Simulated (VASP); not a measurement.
# TlCrTe2 (P-3m1) in VASP: single point with PBE

Aim: the single point of TlCrTe2 with PBE.

Program: VASP 6.6.1. These are calculated values, not measurements. Logs are shortened: lines on timing, memory, paths and dates and some standing lists are left out, and cuts for length are marked.

### 1 Starting point

The structure is trigonal, space group P-3m1 (No. 164). The conventional cell has a = 4.110 Å, b = 4.110 Å, c = 7.949 Å, α = 90.00°, β = 90.00°, γ = 120.00°. Around Cr (site symmetry -3m) lie 6 Te at 2.78 Å. Around Tl (site symmetry -3m) lie 6 Te at 3.46 Å and 2 Cr at 3.97 Å. Around Te (site symmetry 3m) lie 3 Cr at 2.78 Å.

The cell comes from a database or a generator and needn't be the stable form of this composition.

### 2 Single point, PBE, collinear spin, typed start

Input file INCAR:

```
SYSTEM = TlCrTe2
PREC     = Accurate       ! precision mode
ENCUT    = 520            ! plane-wave cutoff, eV
EDIFF    = 1E-6           ! SCF threshold, eV
ISMEAR   = 0              ! smearing method
SIGMA    = 0.1            ! smearing width, eV
LREAL    = .FALSE.        ! projectors in reciprocal space
LASPH    = .TRUE.         ! aspherical terms in the spheres
NELM     = 150            ! most SCF steps
ALGO     = Normal         ! electronic algorithm
ISIF     = 2              ! what is computed and relaxed
LWAVE    = .FALSE.        ! write WAVECAR
LCHARG   = .FALSE.        ! write CHGCAR
ISPIN    = 2              ! spin polarisation
MAGMOM   = 3 0 0 0        ! initial moments
LORBIT   = 11             ! projections on sites
LMAXMIX  = 4              ! l up to which the mixer works
GGA      = PE             ! functional
NBANDS   = 30             ! bands
```

Input file KPOINTS:

```
Automatic mesh
0
G
  6 6 2
  0 0 0
```

Input file POSCAR:

```
TlCrTe2
1.0
    4.1098330000      0.0000000000      0.0000000000
   -2.0549160000      3.5592200000      0.0000000000
    0.0000000000      0.0000000000      7.9488840000
Cr Tl Te
1 1 2
Direct
    0.0000000000      0.0000000000      0.5000000000
    0.0000000000      0.0000000000      0.0000000000
    0.6666670000      0.3333330000      0.6833030000
    0.3333330000      0.6666670000      0.3166970000
```

Potentials or basis: VASP PAW PBE potentials, release 64 (Cr_pv, Tl_d, Te).

The run is started by

```sh
$ cat potpaw_PBE.64/Cr_pv/POTCAR potpaw_PBE.64/Tl_d/POTCAR potpaw_PBE.64/Te/POTCAR > POTCAR
$ mpirun -np 1 vasp_std > vasp.out
```

OUTCAR:

```text
SYSTEM = TlCrTe2
   PREC = Accurate
   ENCUT = 520
   EDIFF = 1E-6
   ISMEAR = 0
   LREAL = .FALSE.
   LASPH = .TRUE.
   NELM = 150
   ISIF = 2
   ISPIN = 2
   LORBIT = 11
   GGA = PE

 ion  position               nearest neighbor table
   1  0.000  0.000  0.500-   3 2.78   4 2.78   4 2.78   3 2.78   3 2.78   4 2.78
   2  0.000  0.000  0.000-   3 3.46   4 3.46   4 3.46   3 3.46   3 3.46   4 3.46
   3  0.667  0.333  0.683-   1 2.78   1 2.78   1 2.78   2 3.46   2 3.46   2 3.46
   4  0.333  0.667  0.317-   1 2.78   1 2.78   1 2.78   2 3.46   2 3.46   2 3.46

  LATTYP: Found a hexagonal cell.
 ALAT       =     4.1098330000
 C/A-ratio  =     1.9341136246

  Lattice vectors:

 A1 = (   4.1098330000,   0.0000000000,   0.0000000000)
 A2 = (  -2.0549160000,   3.5592200000,   0.0000000000)
 A3 = (   0.0000000000,   0.0000000000,   7.9488840000)

Analysis of symmetry for initial positions (statically):
=====================================================================
 Subroutine PRICEL returns:
 Original cell was already a primitive cell.

 Routine SETGRP: Setting up the symmetry group for a
 hexagonal supercell.

 Subroutine GETGRP returns: Found 12 space group operations
 (whereof 12 operations were pure point group operations)
 out of a pool of 24 trial point group operations.

The static configuration has the point symmetry D_3d.

Analysis of symmetry for dynamics (positions and initial velocities):
=====================================================================
 Subroutine PRICEL returns:
 Original cell was already a primitive cell.

 Routine SETGRP: Setting up the symmetry group for a
 hexagonal supercell.

 Subroutine GETGRP returns: Found 12 space group operations
 (whereof 12 operations were pure point group operations)
 out of a pool of 24 trial point group operations.

The dynamic configuration has the point symmetry D_3d.

Analysis of structural, dynamic, and magnetic symmetry:
=====================================================================
 Subroutine PRICEL returns:
 Original cell was already a primitive cell.

 Routine SETGRP: Setting up the symmetry group for a
 hexagonal supercell.

 Subroutine GETGRP returns: Found 12 space group operations
 (whereof 12 operations were pure point group operations)
 out of a pool of 24 trial point group operations.

The overall configuration has the point symmetry D_3d.

 Subroutine INISYM returns: Found 12 space group operations
 (whereof 12 operations are pure point group operations),
 and found     1 'primitive' translations

----------------------------------------------------------------------------------------

                                     Primitive cell

  volume of cell :     116.2747

  direct lattice vectors                    reciprocal lattice vectors
     4.109833000  0.000000000  0.000000000     0.243318889  0.140480183  0.000000000
    -2.054916000  3.559220000  0.000000000     0.000000000  0.280960435  0.000000000
     0.000000000  0.000000000  7.948884000     0.000000000  0.000000000  0.125803824

  length of vectors
     4.109833000  4.109832938  7.948884000     0.280960431  0.280960435  0.125803824

  position of ions in fractional coordinates (direct lattice)
     0.000000000  0.000000000  0.500000000
     0.000000000  0.000000000  0.000000000
     0.666667000  0.333333000  0.683303000
     0.333333000  0.666667000  0.316697000

  ion indices of the primitive-cell ions
   primitive index   ion index
                 1           1
                 2           2
                 3           3
                 4           4

----------------------------------------------------------------------------------------

 KPOINTS: Automatic mesh

Automatic generation of k-mesh.
 Grid dimensions read from file:
 generate k-points for:    6    6    2

 Generating k-lattice:

  Cartesian coordinates                     Fractional coordinates (reciprocal lattice)
     0.040553148  0.023413364  0.000000000     0.166666667  0.000000000  0.000000000
     0.000000000  0.046826739  0.000000000     0.000000000  0.166666667  0.000000000
     0.000000000  0.000000000  0.062901912     0.000000000  0.000000000  0.500000000

  Length of vectors
     0.046826738  0.046826739  0.062901912

  Shift w.r.t. Gamma in fractional coordinates (k-lattice)
     0.000000000  0.000000000  0.000000000

 Subroutine IBZKPT returns following result:
 ===========================================

 Found     14 irreducible k-points:

 Following reciprocal coordinates:
            Coordinates               Weight
  0.000000  0.000000  0.000000      1.000000
  0.166667 -0.000000  0.000000      6.000000
  0.333333 -0.000000  0.000000      6.000000
  0.500000 -0.000000  0.000000      3.000000
  0.166667  0.166667  0.000000      6.000000
  0.333333  0.166667  0.000000     12.000000
  0.333333  0.333333  0.000000      2.000000
  0.000000  0.000000  0.500000      1.000000
  0.166667 -0.000000  0.500000      6.000000
  0.333333 -0.000000  0.500000      6.000000
  0.500000 -0.000000  0.500000      3.000000
  0.166667  0.166667  0.500000      6.000000
  0.333333  0.166667  0.500000     12.000000
  0.333333  0.333333  0.500000      2.000000
   k-points           NKPTS =     14   k-points in BZ     NKDIM =     14   number of bands    NBANDS=     30
   number of dos      NEDOS =    301   number of ions     NIONS =      4
   total plane-waves  NPLWV =  61440
   dimension x,y,z NGX =    32 NGY =   32 NGZ =   60
   dimension x,y,z NGXF=    64 NGYF=   64 NGZF=  120
   ions per type =               1   1   2
   NGX,Y,Z   is equivalent  to a cutoff of  12.94, 12.94, 12.55 a.u.
   NGXF,Y,Z  is equivalent  to a cutoff of  25.89, 25.89, 25.10 a.u.
 SYSTEM =  TlCrTe2
   PREC   = accura    normal or accurate (medium, high low for compatibility)
   ISTART =      0    job   : 0-new  1-cont  2-samecut
   ICHARG =      2    charge: 1-file 2-atom 10-const
   ISPIN  =      2    spin polarized calculation?
   LNONCOLLINEAR =      F non collinear calculations
   LSORBIT =      F    spin-orbit coupling
   LASPH  =      T    aspherical Exc in radial PAW
   ENCUT  =  520.0 eV  38.22 Ry    6.18 a.u.   7.64  7.64 14.78*2*pi/ulx,y,z
   NELM   =    150;   NELMIN=  2; NELMDL= -5     # of ELM steps
   EDIFF  = 0.1E-05   stopping-criterion for ELM
   LREAL  =      F    real-space projection
   EDIFFG = 0.1E-04   stopping-criterion for IOM
   NSW    =      0    number of steps for IOM
   IBRION =     -1    ionic relax: 0-MD 1-quasi-New 2-CG
   NFREE  =      0    steps in history (QN), initial steepest desc. (CG)
   ISIF   =      2    stress and relaxation
   ISYM   =      2    0-nonsym 1-usesym 2-fastsym
   POTIM  = 0.5000    time-step for ionic-motion
   TEBEG  =    0.0;   TEEND  =   0.0 temperature during run
   PSTRESS=    0.0 pullay stress
   NELECT =      37.0000    total number of electrons
   NUPDOWN=      -1.0000    fix difference up-down
   EMIN   =  10.00;   EMAX   =-10.00  energy-range for DOS
   EFERMI =   0.00;   METHOD = LEGACY
   ISMEAR =     0;   SIGMA  =   0.10  broadening in eV -4-tet -1-fermi 0-gaus
   EFERMI_NEDOS =   21; number of points for ismear=-14 and -15
   IALGO  =     38    algorithm
   IMIX   =      4    mixing-type and parameters
     AMIX     =   0.40;   BMIX     =  1.00
     AMIX_MAG =   1.60;   BMIX_MAG =  1.00
  volume/ion in A,a.u.               =      29.07       196.17
  Fermi-wavevector in a.u.,A,eV,Ry     =   1.117670  2.112090 16.996217  1.249187
  Thomas-Fermi vector in A             =   2.254295
   LORBIT       =     11    0 simple, 1 ext, 2 COOP (PROOUT), +10 PAW based schemes
   GGA     = PE    functional components
   LHFCALC =     F    Hartree Fock is set to
   AEXX    =    0.0000 exact exchange contribution
   IVDW    =     0    specifies the selected vdW correction
   LEPSILON=     F    determine dielectric tensor
   LRPA    =     F    only Hartree local field effects (RPA)
 spin polarized calculation
 Gauss-broadening in eV      SIGMA  =   0.10
  energy-cutoff  :      520.00
  volume of cell :      116.27
 maximum number of plane-waves:      3174
 NGX is ok and might be reduce to    32
   NGX = 15   NGY = 15   NGZ = 29

 number of electron      37.0000006 magnetization       3.0703266

 Free energy of the ion-electron system (eV)
  ---------------------------------------------------
  ext. energy  EPLUGINS =         0.00000000
  ---------------------------------------------------
  free energy    TOTEN  =       -19.05788282 eV

  energy without entropy =      -19.05410863  energy(sigma->0) =      -19.05599573

 E-fermi :   5.9685     XC(G=0):  -9.5170

 val. band max:        5.9338067548   @ k =   0.1667  -0.0000   0.5000
 cond. band min:       6.0522713058   @ k =   0.5000  -0.0000   0.5000
 fundamental gap:      0.1184645510
 Fermi energy:         5.9685013237

 spin component 1

 k-point     1 :       0.0000    0.0000    0.0000
  band No.  band energies     occupation
      1     -38.3330      1.00000
      2     -38.3119      1.00000
      3     -38.3119      1.00000
      4      -6.2403      1.00000
      5      -5.5197      1.00000
      6      -5.5197      1.00000
[... 451 lines left out ...]
     29      13.9622      0.00000
     30      13.9812      0.00000
 Fermi energy:         5.9685013237

 spin component 2

 k-point     1 :       0.0000    0.0000    0.0000
  band No.  band energies     occupation
      1     -35.2183      1.00000
      2     -35.1835      1.00000
      3     -35.1835      1.00000
      4      -6.2571      1.00000
      5      -5.5214      1.00000
      6      -5.5214      1.00000
[... 451 lines left out ...]
     29      14.3184      0.00000
     30      15.0869      0.00000

------------------------ aborting loop because EDIFF is reached ----------------------------------------

  FORCE on cell =-STRESS in cart. coord.  units (eV):
  Direction    XX          YY          ZZ          XY          YZ          ZX
  --------------------------------------------------------------------------------------
  -------------------------------------------------------------------------------------
  Total       -0.0242031     -0.0242031     -0.0835303     -0.0000000      0.0000000      0.0000000
  in kB       -0.3334999     -0.3334999     -1.1509841     -0.0000000      0.0000000      0.0000000
  external PRESSURE =      -0.6059946 kB  Pullay stress =       0.0000000 kB

 VOLUME and BASIS-vectors are now :
 -----------------------------------------------------------------------------
  energy-cutoff  :      520.00
  volume of cell :      116.27
      direct lattice vectors                 reciprocal lattice vectors
     4.109833000  0.000000000  0.000000000     0.243318889  0.140480183  0.000000000
    -2.054916000  3.559220000  0.000000000     0.000000000  0.280960435  0.000000000
     0.000000000  0.000000000  7.948884000     0.000000000  0.000000000  0.125803824

 POSITION                                       TOTAL-FORCE (eV/Angst)
 -----------------------------------------------------------------------------------
      0.00000      0.00000      3.97444        -0.000000      0.000000      0.000000
      0.00000      0.00000      0.00000        -0.000000      0.000000      0.000000
      2.05492      1.18641      5.43150        -0.000000      0.000000     -0.178984
     -0.00000      2.37281      2.51739         0.000000     -0.000000      0.178984
 -----------------------------------------------------------------------------------
    total drift:                                0.000000     -0.000000      0.000000

  FREE ENERGIE OF THE ION-ELECTRON SYSTEM (eV)
  ---------------------------------------------------
  free  energy   TOTEN  =       -19.0578828207 eV

  energy  without entropy=      -19.0541086345  energy(sigma->0) =      -19.05599573

 total charge

# of ion       s       p       d       tot
------------------------------------------
    1        0.253   6.204   4.072  10.529
    2        1.271   0.219   9.659  11.149
    3        1.365   2.010   0.029   3.405
    4        1.365   2.010   0.029   3.405
--------------------------------------------------
tot          4.255  10.443  13.790  28.488

 magnetization (x)

# of ion       s       p       d       tot
------------------------------------------
    1        0.048   0.041   3.047   3.135
    2       -0.009   0.002  -0.001  -0.009
    3       -0.004  -0.123   0.008  -0.119
    4       -0.004  -0.123   0.008  -0.119
--------------------------------------------------
tot          0.030  -0.204   3.062   2.888
```

Wall time 2.8 min (1 thread of Intel Xeon Platinum 8375C at 2.90GHz (Ice Lake), shared host); peak memory 0.32 GiB.

What came out:

```
Free energy                                           : -19.0579 eV
Pressure                                              : -0.1 GPa
Largest force                                         : 0.179 eV/Å
Band gap on the k mesh                                : none (metal or under the smearing width)
Net moment                                            : 3.07 μB per cell
Site moments                                          : Cr +3.13; Tl -0.01; Te -0.12 μB
Valence electrons inside the program's atomic spheres : Cr 10.53; Tl 11.15; Te 3.40
```

Forces in eV/Å, atoms in the order of the input:
```
Cr   0.000  0.000  0.000
Tl   0.000  0.000  0.000
Te   0.000  0.000 -0.179
Te   0.000  0.000  0.179
```

Caveat: the k mesh is coarse (spacing up to 0.40 Å⁻¹), so the values aren't converged; a cell with one magnetic atom can't hold antiferromagnetic order, which such compounds often take. Spin-orbit coupling is left out, which matters for the levels of Te, Tl.
